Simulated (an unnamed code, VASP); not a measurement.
# Cross-check of Ge (Germanium) between VASP and the unnamed code, part 2 of 3

Aim: how closely do two programs agree when they are given the same cell, functional and k mesh? The structure shown is the end of the unnamed-code relaxation below.

VASP 6.6.1 and the unnamed code.

So far: Starting point; the unnamed code: relaxation, r2SCAN.

## 3. VASP: single point, r2SCAN

Level of this step: r2SCAN; plane waves and PAW (Ge_d) (VASP).

The same cell, functional, mesh and smearing now go to VASP, with its own data sets.

Lines of VASP's logs that name or quote its potential files are left out.

INCAR

```
SYSTEM = Ge
PREC = Accurate
ENCUT = 550
EDIFF = 1E-06
NELM = 120
ISMEAR = 0
SIGMA = 0.02
LREAL = .FALSE.
ALGO = Normal
METAGGA = R2SCAN
LASPH = .TRUE.
NBANDS = 20
LORBIT = 11
LWAVE = .FALSE.
LCHARG = .FALSE.
ISIF = 2
ISYM = 2
GGA_COMPAT = .FALSE.
EFERMI = MIDGAP
LMIXTAU = .TRUE.
KPAR = 2
```

POSCAR

```
Ge
1.0
    0.1031249505      2.8265688650      2.8265688650
    2.8265688650      0.1031249505      2.8265688650
    2.8265688650      2.8265688650      0.1031249505
Ge
2
Direct
    0.5024180621      0.5024180621      0.5024180621
    0.7475819379      0.7475819379      0.7475819379
```

KPOINTS

```
Points of the shifted mesh
1728
Reciprocal
 0.0416666667  0.0416666667  0.0416666667 1
 0.0416666667  0.0416666667  0.1250000000 1
 0.0416666667  0.0416666667  0.2083333333 1
 0.0416666667  0.0416666667  0.2916666667 1
 0.0416666667  0.0416666667  0.3750000000 1
 0.0416666667  0.0416666667  0.4583333333 1
 0.0416666667  0.0416666667  0.5416666667 1
 0.0416666667  0.0416666667  0.6250000000 1
 0.0416666667  0.0416666667  0.7083333333 1
 0.0416666667  0.0416666667  0.7916666667 1
 0.0416666667  0.0416666667  0.8750000000 1
 0.0416666667  0.0416666667  0.9583333333 1
 0.0416666667  0.1250000000  0.0416666667 1
 0.0416666667  0.1250000000  0.1250000000 1
 0.0416666667  0.1250000000  0.2083333333 1
 0.0416666667  0.1250000000  0.2916666667 1
 0.0416666667  0.1250000000  0.3750000000 1
 0.0416666667  0.1250000000  0.4583333333 1
 0.0416666667  0.1250000000  0.5416666667 1
 0.0416666667  0.1250000000  0.6250000000 1
 0.0416666667  0.1250000000  0.7083333333 1
 0.0416666667  0.1250000000  0.7916666667 1
 0.0416666667  0.1250000000  0.8750000000 1
 0.0416666667  0.1250000000  0.9583333333 1
 0.0416666667  0.2083333333  0.0416666667 1
 0.0416666667  0.2083333333  0.1250000000 1
 0.0416666667  0.2083333333  0.2083333333 1
 0.0416666667  0.2083333333  0.2916666667 1
 0.0416666667  0.2083333333  0.3750000000 1
 0.0416666667  0.2083333333  0.4583333333 1
 0.0416666667  0.2083333333  0.5416666667 1
 0.0416666667  0.2083333333  0.6250000000 1
 0.0416666667  0.2083333333  0.7083333333 1
 0.0416666667  0.2083333333  0.7916666667 1
 0.0416666667  0.2083333333  0.8750000000 1
 0.0416666667  0.2083333333  0.9583333333 1
 0.0416666667  0.2916666667  0.0416666667 1
 0.0416666667  0.2916666667  0.1250000000 1
 0.0416666667  0.2916666667  0.2083333333 1
 0.0416666667  0.2916666667  0.2916666667 1
 0.0416666667  0.2916666667  0.3750000000 1
 0.0416666667  0.2916666667  0.4583333333 1
 0.0416666667  0.2916666667  0.5416666667 1
 0.0416666667  0.2916666667  0.6250000000 1
 0.0416666667  0.2916666667  0.7083333333 1
 0.0416666667  0.2916666667  0.7916666667 1
 0.0416666667  0.2916666667  0.8750000000 1
 0.0416666667  0.2916666667  0.9583333333 1
 0.0416666667  0.3750000000  0.0416666667 1
 0.0416666667  0.3750000000  0.1250000000 1
 0.0416666667  0.3750000000  0.2083333333 1
 0.0416666667  0.3750000000  0.2916666667 1
 0.0416666667  0.3750000000  0.3750000000 1
 0.0416666667  0.3750000000  0.4583333333 1
 0.0416666667  0.3750000000  0.5416666667 1
 0.0416666667  0.3750000000  0.6250000000 1
 0.0416666667  0.3750000000  0.7083333333 1
 0.0416666667  0.3750000000  0.7916666667 1
 0.0416666667  0.3750000000  0.8750000000 1
 0.0416666667  0.3750000000  0.9583333333 1
 0.0416666667  0.4583333333  0.0416666667 1
 0.0416666667  0.4583333333  0.1250000000 1
 0.0416666667  0.4583333333  0.2083333333 1
 0.0416666667  0.4583333333  0.2916666667 1
 0.0416666667  0.4583333333  0.3750000000 1
 0.0416666667  0.4583333333  0.4583333333 1
 0.0416666667  0.4583333333  0.5416666667 1
 0.0416666667  0.4583333333  0.6250000000 1
 0.0416666667  0.4583333333  0.7083333333 1
 0.0416666667  0.4583333333  0.7916666667 1
 0.0416666667  0.4583333333  0.8750000000 1
 0.0416666667  0.4583333333  0.9583333333 1
 0.0416666667  0.5416666667  0.0416666667 1
 0.0416666667  0.5416666667  0.1250000000 1
 0.0416666667  0.5416666667  0.2083333333 1
 0.0416666667  0.5416666667  0.2916666667 1
 0.0416666667  0.5416666667  0.3750000000 1
 0.0416666667  0.5416666667  0.4583333333 1
 0.0416666667  0.5416666667  0.5416666667 1
 0.0416666667  0.5416666667  0.6250000000 1
 0.0416666667  0.5416666667  0.7083333333 1
 0.0416666667  0.5416666667  0.7916666667 1
 0.0416666667  0.5416666667  0.8750000000 1
 0.0416666667  0.5416666667  0.9583333333 1
 0.0416666667  0.6250000000  0.0416666667 1
 0.0416666667  0.6250000000  0.1250000000 1
 0.0416666667  0.6250000000  0.2083333333 1
 0.0416666667  0.6250000000  0.2916666667 1
 0.0416666667  0.6250000000  0.3750000000 1
 0.0416666667  0.6250000000  0.4583333333 1
 0.0416666667  0.6250000000  0.5416666667 1
 0.0416666667  0.6250000000  0.6250000000 1
 0.0416666667  0.6250000000  0.7083333333 1
 0.0416666667  0.6250000000  0.7916666667 1
 0.0416666667  0.6250000000  0.8750000000 1
 0.0416666667  0.6250000000  0.9583333333 1
 0.0416666667  0.7083333333  0.0416666667 1
 0.0416666667  0.7083333333  0.1250000000 1
 0.0416666667  0.7083333333  0.2083333333 1
 0.0416666667  0.7083333333  0.2916666667 1
 0.0416666667  0.7083333333  0.3750000000 1
 0.0416666667  0.7083333333  0.4583333333 1
 0.0416666667  0.7083333333  0.5416666667 1
 0.0416666667  0.7083333333  0.6250000000 1
 0.0416666667  0.7083333333  0.7083333333 1
 0.0416666667  0.7083333333  0.7916666667 1
 0.0416666667  0.7083333333  0.8750000000 1
 0.0416666667  0.7083333333  0.9583333333 1
 0.0416666667  0.7916666667  0.0416666667 1
 0.0416666667  0.7916666667  0.1250000000 1
 0.0416666667  0.7916666667  0.2083333333 1
 0.0416666667  0.7916666667  0.2916666667 1
[... 1390 lines left out ...]
 0.8750000000  0.4583333333  0.1250000000 1
 0.8750000000  0.4583333333  0.2083333333 1
 0.8750000000  0.4583333333  0.2916666667 1
 0.8750000000  0.4583333333  0.3750000000 1
 0.8750000000  0.4583333333  0.4583333333 1
 0.8750000000  0.4583333333  0.5416666667 1
 0.8750000000  0.4583333333  0.6250000000 1
 0.8750000000  0.4583333333  0.7083333333 1
 0.8750000000  0.4583333333  0.7916666667 1
 0.8750000000  0.4583333333  0.8750000000 1
 0.8750000000  0.4583333333  0.9583333333 1
 0.8750000000  0.5416666667  0.0416666667 1
 0.8750000000  0.5416666667  0.1250000000 1
 0.8750000000  0.5416666667  0.2083333333 1
 0.8750000000  0.5416666667  0.2916666667 1
 0.8750000000  0.5416666667  0.3750000000 1
 0.8750000000  0.5416666667  0.4583333333 1
 0.8750000000  0.5416666667  0.5416666667 1
 0.8750000000  0.5416666667  0.6250000000 1
 0.8750000000  0.5416666667  0.7083333333 1
 0.8750000000  0.5416666667  0.7916666667 1
 0.8750000000  0.5416666667  0.8750000000 1
 0.8750000000  0.5416666667  0.9583333333 1
 0.8750000000  0.6250000000  0.0416666667 1
 0.8750000000  0.6250000000  0.1250000000 1
 0.8750000000  0.6250000000  0.2083333333 1
 0.8750000000  0.6250000000  0.2916666667 1
 0.8750000000  0.6250000000  0.3750000000 1
 0.8750000000  0.6250000000  0.4583333333 1
 0.8750000000  0.6250000000  0.5416666667 1
 0.8750000000  0.6250000000  0.6250000000 1
 0.8750000000  0.6250000000  0.7083333333 1
 0.8750000000  0.6250000000  0.7916666667 1
 0.8750000000  0.6250000000  0.8750000000 1
 0.8750000000  0.6250000000  0.9583333333 1
 0.8750000000  0.7083333333  0.0416666667 1
 0.8750000000  0.7083333333  0.1250000000 1
 0.8750000000  0.7083333333  0.2083333333 1
 0.8750000000  0.7083333333  0.2916666667 1
 0.8750000000  0.7083333333  0.3750000000 1
 0.8750000000  0.7083333333  0.4583333333 1
 0.8750000000  0.7083333333  0.5416666667 1
 0.8750000000  0.7083333333  0.6250000000 1
 0.8750000000  0.7083333333  0.7083333333 1
 0.8750000000  0.7083333333  0.7916666667 1
 0.8750000000  0.7083333333  0.8750000000 1
 0.8750000000  0.7083333333  0.9583333333 1
 0.8750000000  0.7916666667  0.0416666667 1
 0.8750000000  0.7916666667  0.1250000000 1
 0.8750000000  0.7916666667  0.2083333333 1
 0.8750000000  0.7916666667  0.2916666667 1
 0.8750000000  0.7916666667  0.3750000000 1
 0.8750000000  0.7916666667  0.4583333333 1
 0.8750000000  0.7916666667  0.5416666667 1
 0.8750000000  0.7916666667  0.6250000000 1
 0.8750000000  0.7916666667  0.7083333333 1
 0.8750000000  0.7916666667  0.7916666667 1
 0.8750000000  0.7916666667  0.8750000000 1
 0.8750000000  0.7916666667  0.9583333333 1
 0.8750000000  0.8750000000  0.0416666667 1
 0.8750000000  0.8750000000  0.1250000000 1
 0.8750000000  0.8750000000  0.2083333333 1
 0.8750000000  0.8750000000  0.2916666667 1
 0.8750000000  0.8750000000  0.3750000000 1
 0.8750000000  0.8750000000  0.4583333333 1
 0.8750000000  0.8750000000  0.5416666667 1
 0.8750000000  0.8750000000  0.6250000000 1
 0.8750000000  0.8750000000  0.7083333333 1
 0.8750000000  0.8750000000  0.7916666667 1
 0.8750000000  0.8750000000  0.8750000000 1
 0.8750000000  0.8750000000  0.9583333333 1
 0.8750000000  0.9583333333  0.0416666667 1
 0.8750000000  0.9583333333  0.1250000000 1
 0.8750000000  0.9583333333  0.2083333333 1
 0.8750000000  0.9583333333  0.2916666667 1
 0.8750000000  0.9583333333  0.3750000000 1
 0.8750000000  0.9583333333  0.4583333333 1
 0.8750000000  0.9583333333  0.5416666667 1
 0.8750000000  0.9583333333  0.6250000000 1
 0.8750000000  0.9583333333  0.7083333333 1
 0.8750000000  0.9583333333  0.7916666667 1
 0.8750000000  0.9583333333  0.8750000000 1
 0.8750000000  0.9583333333  0.9583333333 1
 0.9583333333  0.0416666667  0.0416666667 1
 0.9583333333  0.0416666667  0.1250000000 1
 0.9583333333  0.0416666667  0.2083333333 1
 0.9583333333  0.0416666667  0.2916666667 1
 0.9583333333  0.0416666667  0.3750000000 1
 0.9583333333  0.0416666667  0.4583333333 1
 0.9583333333  0.0416666667  0.5416666667 1
 0.9583333333  0.0416666667  0.6250000000 1
 0.9583333333  0.0416666667  0.7083333333 1
 0.9583333333  0.0416666667  0.7916666667 1
 0.9583333333  0.0416666667  0.8750000000 1
 0.9583333333  0.0416666667  0.9583333333 1
 0.9583333333  0.1250000000  0.0416666667 1
 0.9583333333  0.1250000000  0.1250000000 1
 0.9583333333  0.1250000000  0.2083333333 1
 0.9583333333  0.1250000000  0.2916666667 1
 0.9583333333  0.1250000000  0.3750000000 1
 0.9583333333  0.1250000000  0.4583333333 1
 0.9583333333  0.1250000000  0.5416666667 1
 0.9583333333  0.1250000000  0.6250000000 1
 0.9583333333  0.1250000000  0.7083333333 1
 0.9583333333  0.1250000000  0.7916666667 1
 0.9583333333  0.1250000000  0.8750000000 1
 0.9583333333  0.1250000000  0.9583333333 1
 0.9583333333  0.2083333333  0.0416666667 1
 0.9583333333  0.2083333333  0.1250000000 1
 0.9583333333  0.2083333333  0.2083333333 1
 0.9583333333  0.2083333333  0.2916666667 1
 0.9583333333  0.2083333333  0.3750000000 1
 0.9583333333  0.2083333333  0.4583333333 1
 0.9583333333  0.2083333333  0.5416666667 1
 0.9583333333  0.2083333333  0.6250000000 1
 0.9583333333  0.2083333333  0.7083333333 1
 0.9583333333  0.2083333333  0.7916666667 1
 0.9583333333  0.2083333333  0.8750000000 1
 0.9583333333  0.2083333333  0.9583333333 1
 0.9583333333  0.2916666667  0.0416666667 1
 0.9583333333  0.2916666667  0.1250000000 1
 0.9583333333  0.2916666667  0.2083333333 1
 0.9583333333  0.2916666667  0.2916666667 1
 0.9583333333  0.2916666667  0.3750000000 1
 0.9583333333  0.2916666667  0.4583333333 1
 0.9583333333  0.2916666667  0.5416666667 1
 0.9583333333  0.2916666667  0.6250000000 1
 0.9583333333  0.2916666667  0.7083333333 1
 0.9583333333  0.2916666667  0.7916666667 1
 0.9583333333  0.2916666667  0.8750000000 1
 0.9583333333  0.2916666667  0.9583333333 1
 0.9583333333  0.3750000000  0.0416666667 1
 0.9583333333  0.3750000000  0.1250000000 1
 0.9583333333  0.3750000000  0.2083333333 1
 0.9583333333  0.3750000000  0.2916666667 1
 0.9583333333  0.3750000000  0.3750000000 1
 0.9583333333  0.3750000000  0.4583333333 1
 0.9583333333  0.3750000000  0.5416666667 1
 0.9583333333  0.3750000000  0.6250000000 1
 0.9583333333  0.3750000000  0.7083333333 1
 0.9583333333  0.3750000000  0.7916666667 1
 0.9583333333  0.3750000000  0.8750000000 1
 0.9583333333  0.3750000000  0.9583333333 1
 0.9583333333  0.4583333333  0.0416666667 1
 0.9583333333  0.4583333333  0.1250000000 1
 0.9583333333  0.4583333333  0.2083333333 1
 0.9583333333  0.4583333333  0.2916666667 1
 0.9583333333  0.4583333333  0.3750000000 1
 0.9583333333  0.4583333333  0.4583333333 1
 0.9583333333  0.4583333333  0.5416666667 1
 0.9583333333  0.4583333333  0.6250000000 1
 0.9583333333  0.4583333333  0.7083333333 1
 0.9583333333  0.4583333333  0.7916666667 1
 0.9583333333  0.4583333333  0.8750000000 1
 0.9583333333  0.4583333333  0.9583333333 1
 0.9583333333  0.5416666667  0.0416666667 1
 0.9583333333  0.5416666667  0.1250000000 1
 0.9583333333  0.5416666667  0.2083333333 1
 0.9583333333  0.5416666667  0.2916666667 1
 0.9583333333  0.5416666667  0.3750000000 1
 0.9583333333  0.5416666667  0.4583333333 1
 0.9583333333  0.5416666667  0.5416666667 1
 0.9583333333  0.5416666667  0.6250000000 1
 0.9583333333  0.5416666667  0.7083333333 1
 0.9583333333  0.5416666667  0.7916666667 1
 0.9583333333  0.5416666667  0.8750000000 1
 0.9583333333  0.5416666667  0.9583333333 1
 0.9583333333  0.6250000000  0.0416666667 1
 0.9583333333  0.6250000000  0.1250000000 1
 0.9583333333  0.6250000000  0.2083333333 1
 0.9583333333  0.6250000000  0.2916666667 1
 0.9583333333  0.6250000000  0.3750000000 1
 0.9583333333  0.6250000000  0.4583333333 1
 0.9583333333  0.6250000000  0.5416666667 1
 0.9583333333  0.6250000000  0.6250000000 1
 0.9583333333  0.6250000000  0.7083333333 1
 0.9583333333  0.6250000000  0.7916666667 1
 0.9583333333  0.6250000000  0.8750000000 1
 0.9583333333  0.6250000000  0.9583333333 1
 0.9583333333  0.7083333333  0.0416666667 1
 0.9583333333  0.7083333333  0.1250000000 1
 0.9583333333  0.7083333333  0.2083333333 1
 0.9583333333  0.7083333333  0.2916666667 1
 0.9583333333  0.7083333333  0.3750000000 1
 0.9583333333  0.7083333333  0.4583333333 1
 0.9583333333  0.7083333333  0.5416666667 1
 0.9583333333  0.7083333333  0.6250000000 1
 0.9583333333  0.7083333333  0.7083333333 1
 0.9583333333  0.7083333333  0.7916666667 1
 0.9583333333  0.7083333333  0.8750000000 1
 0.9583333333  0.7083333333  0.9583333333 1
 0.9583333333  0.7916666667  0.0416666667 1
 0.9583333333  0.7916666667  0.1250000000 1
 0.9583333333  0.7916666667  0.2083333333 1
 0.9583333333  0.7916666667  0.2916666667 1
 0.9583333333  0.7916666667  0.3750000000 1
 0.9583333333  0.7916666667  0.4583333333 1
 0.9583333333  0.7916666667  0.5416666667 1
 0.9583333333  0.7916666667  0.6250000000 1
 0.9583333333  0.7916666667  0.7083333333 1
 0.9583333333  0.7916666667  0.7916666667 1
 0.9583333333  0.7916666667  0.8750000000 1
 0.9583333333  0.7916666667  0.9583333333 1
 0.9583333333  0.8750000000  0.0416666667 1
 0.9583333333  0.8750000000  0.1250000000 1
 0.9583333333  0.8750000000  0.2083333333 1
 0.9583333333  0.8750000000  0.2916666667 1
 0.9583333333  0.8750000000  0.3750000000 1
 0.9583333333  0.8750000000  0.4583333333 1
 0.9583333333  0.8750000000  0.5416666667 1
 0.9583333333  0.8750000000  0.6250000000 1
 0.9583333333  0.8750000000  0.7083333333 1
 0.9583333333  0.8750000000  0.7916666667 1
 0.9583333333  0.8750000000  0.8750000000 1
 0.9583333333  0.8750000000  0.9583333333 1
 0.9583333333  0.9583333333  0.0416666667 1
 0.9583333333  0.9583333333  0.1250000000 1
 0.9583333333  0.9583333333  0.2083333333 1
 0.9583333333  0.9583333333  0.2916666667 1
 0.9583333333  0.9583333333  0.3750000000 1
 0.9583333333  0.9583333333  0.4583333333 1
 0.9583333333  0.9583333333  0.5416666667 1
 0.9583333333  0.9583333333  0.6250000000 1
 0.9583333333  0.9583333333  0.7083333333 1
 0.9583333333  0.9583333333  0.7916666667 1
 0.9583333333  0.9583333333  0.8750000000 1
 0.9583333333  0.9583333333  0.9583333333 1
```

PAW data sets: Ge_d (PBE family, release 64).

The run is started by

```console
mpirun -np 2 vasp_std
```

What it wrote:

```text
[banner, memory and clock lines left out]
running    2 mpi-ranks, on    1 nodes
 distrk:  each k-point on    1 cores,    2 groups
 distr:  one band on    1 cores,    1 groups

 POSCAR found type information on POSCAR Ge
 POSCAR found :  1 types and       2 ions
|                                                                             |
|               ----> ADVICE to this user running VASP <----                  |
|                                                                             |
|     You enforced a specific xc type in the INCAR file but a different       |
|     [... a line on the potential file left out ...]
|     I HOPE YOU KNOW WHAT YOU ARE DOING!                                     |
|                                                                             |

 LDA part: xc-table for (None), standard interpolation
 POSCAR, INCAR and KPOINTS ok, starting setup
 FFT: planning ... GRIDC
 FFT: planning ... GRID_SOFT
 FFT: planning ... GRID
 WAVECAR not read
 entering main loop
       N       E                     dE             d eps       ncg     rms          rms(c)
DAV:   1     0.171500431649E+03    0.17150E+03   -0.15719E+04 74596   0.415E+03
DAV:   2    -0.351162068389E+01   -0.17501E+03   -0.17009E+03 69256   0.631E+02
DAV:   3    -0.294866118367E+02   -0.25975E+02   -0.25768E+02 77436   0.151E+02
DAV:   4    -0.303233291940E+02   -0.83672E+00   -0.83604E+00 78540   0.319E+01
DAV:   5    -0.303372821248E+02   -0.13953E-01   -0.13952E-01 77136   0.446E+00    0.363E+00
DAV:   6    -0.276743969423E+02    0.26629E+01   -0.35742E-01 77576   0.106E+01    0.209E+00
DAV:   7    -0.278602330488E+02   -0.18584E+00   -0.32704E-01 91952   0.882E+00    0.352E-01
DAV:   8    -0.276560585098E+02    0.20417E+00   -0.12770E-01 74768   0.506E+00    0.137E-01
DAV:   9    -0.276163552742E+02    0.39703E-01   -0.24463E-02 69252   0.127E+00    0.897E-02
DAV:  10    -0.276503005839E+02   -0.33945E-01   -0.15305E-02 69204   0.154E+00    0.302E-02
DAV:  11    -0.276502065083E+02    0.94076E-04   -0.17464E-03 75312   0.358E-01    0.279E-02
DAV:  12    -0.276515716508E+02   -0.13651E-02   -0.25218E-04 72856   0.209E-01    0.135E-02
DAV:  13    -0.276519154475E+02   -0.34380E-03   -0.23248E-04 70484   0.178E-01    0.359E-03
DAV:  14    -0.276519833129E+02   -0.67865E-04   -0.30851E-05 73152   0.570E-02    0.241E-03
DAV:  15    -0.276519742934E+02    0.90196E-05   -0.34239E-06 64240   0.271E-02    0.166E-03
DAV:  16    -0.276519977626E+02   -0.23469E-04   -0.84628E-06 56068   0.345E-02    0.765E-04
DAV:  17    -0.276519986417E+02   -0.87905E-06   -0.46454E-07 53696   0.102E-02
   1 F= -.27651999E+02 E0= -.27651999E+02  d E =-.250137E-66
```

[end of part 2 of 3]

[Lines on the potential files, build, host, timing and source positions are cut from VASP's logs without a mark.]

[Logs are printed without paths, hosts, clocks, repeated set-up lines and the standing remarks that a program may print on its own settings, such as how far it seeks lower states.]

[Hosts, paths, dates, database ids (printed as entryN), source tags and the programs' standing remarks are cut or masked in the printed files.]

[VASP runs that did not converge can be left out without a line of their own.]
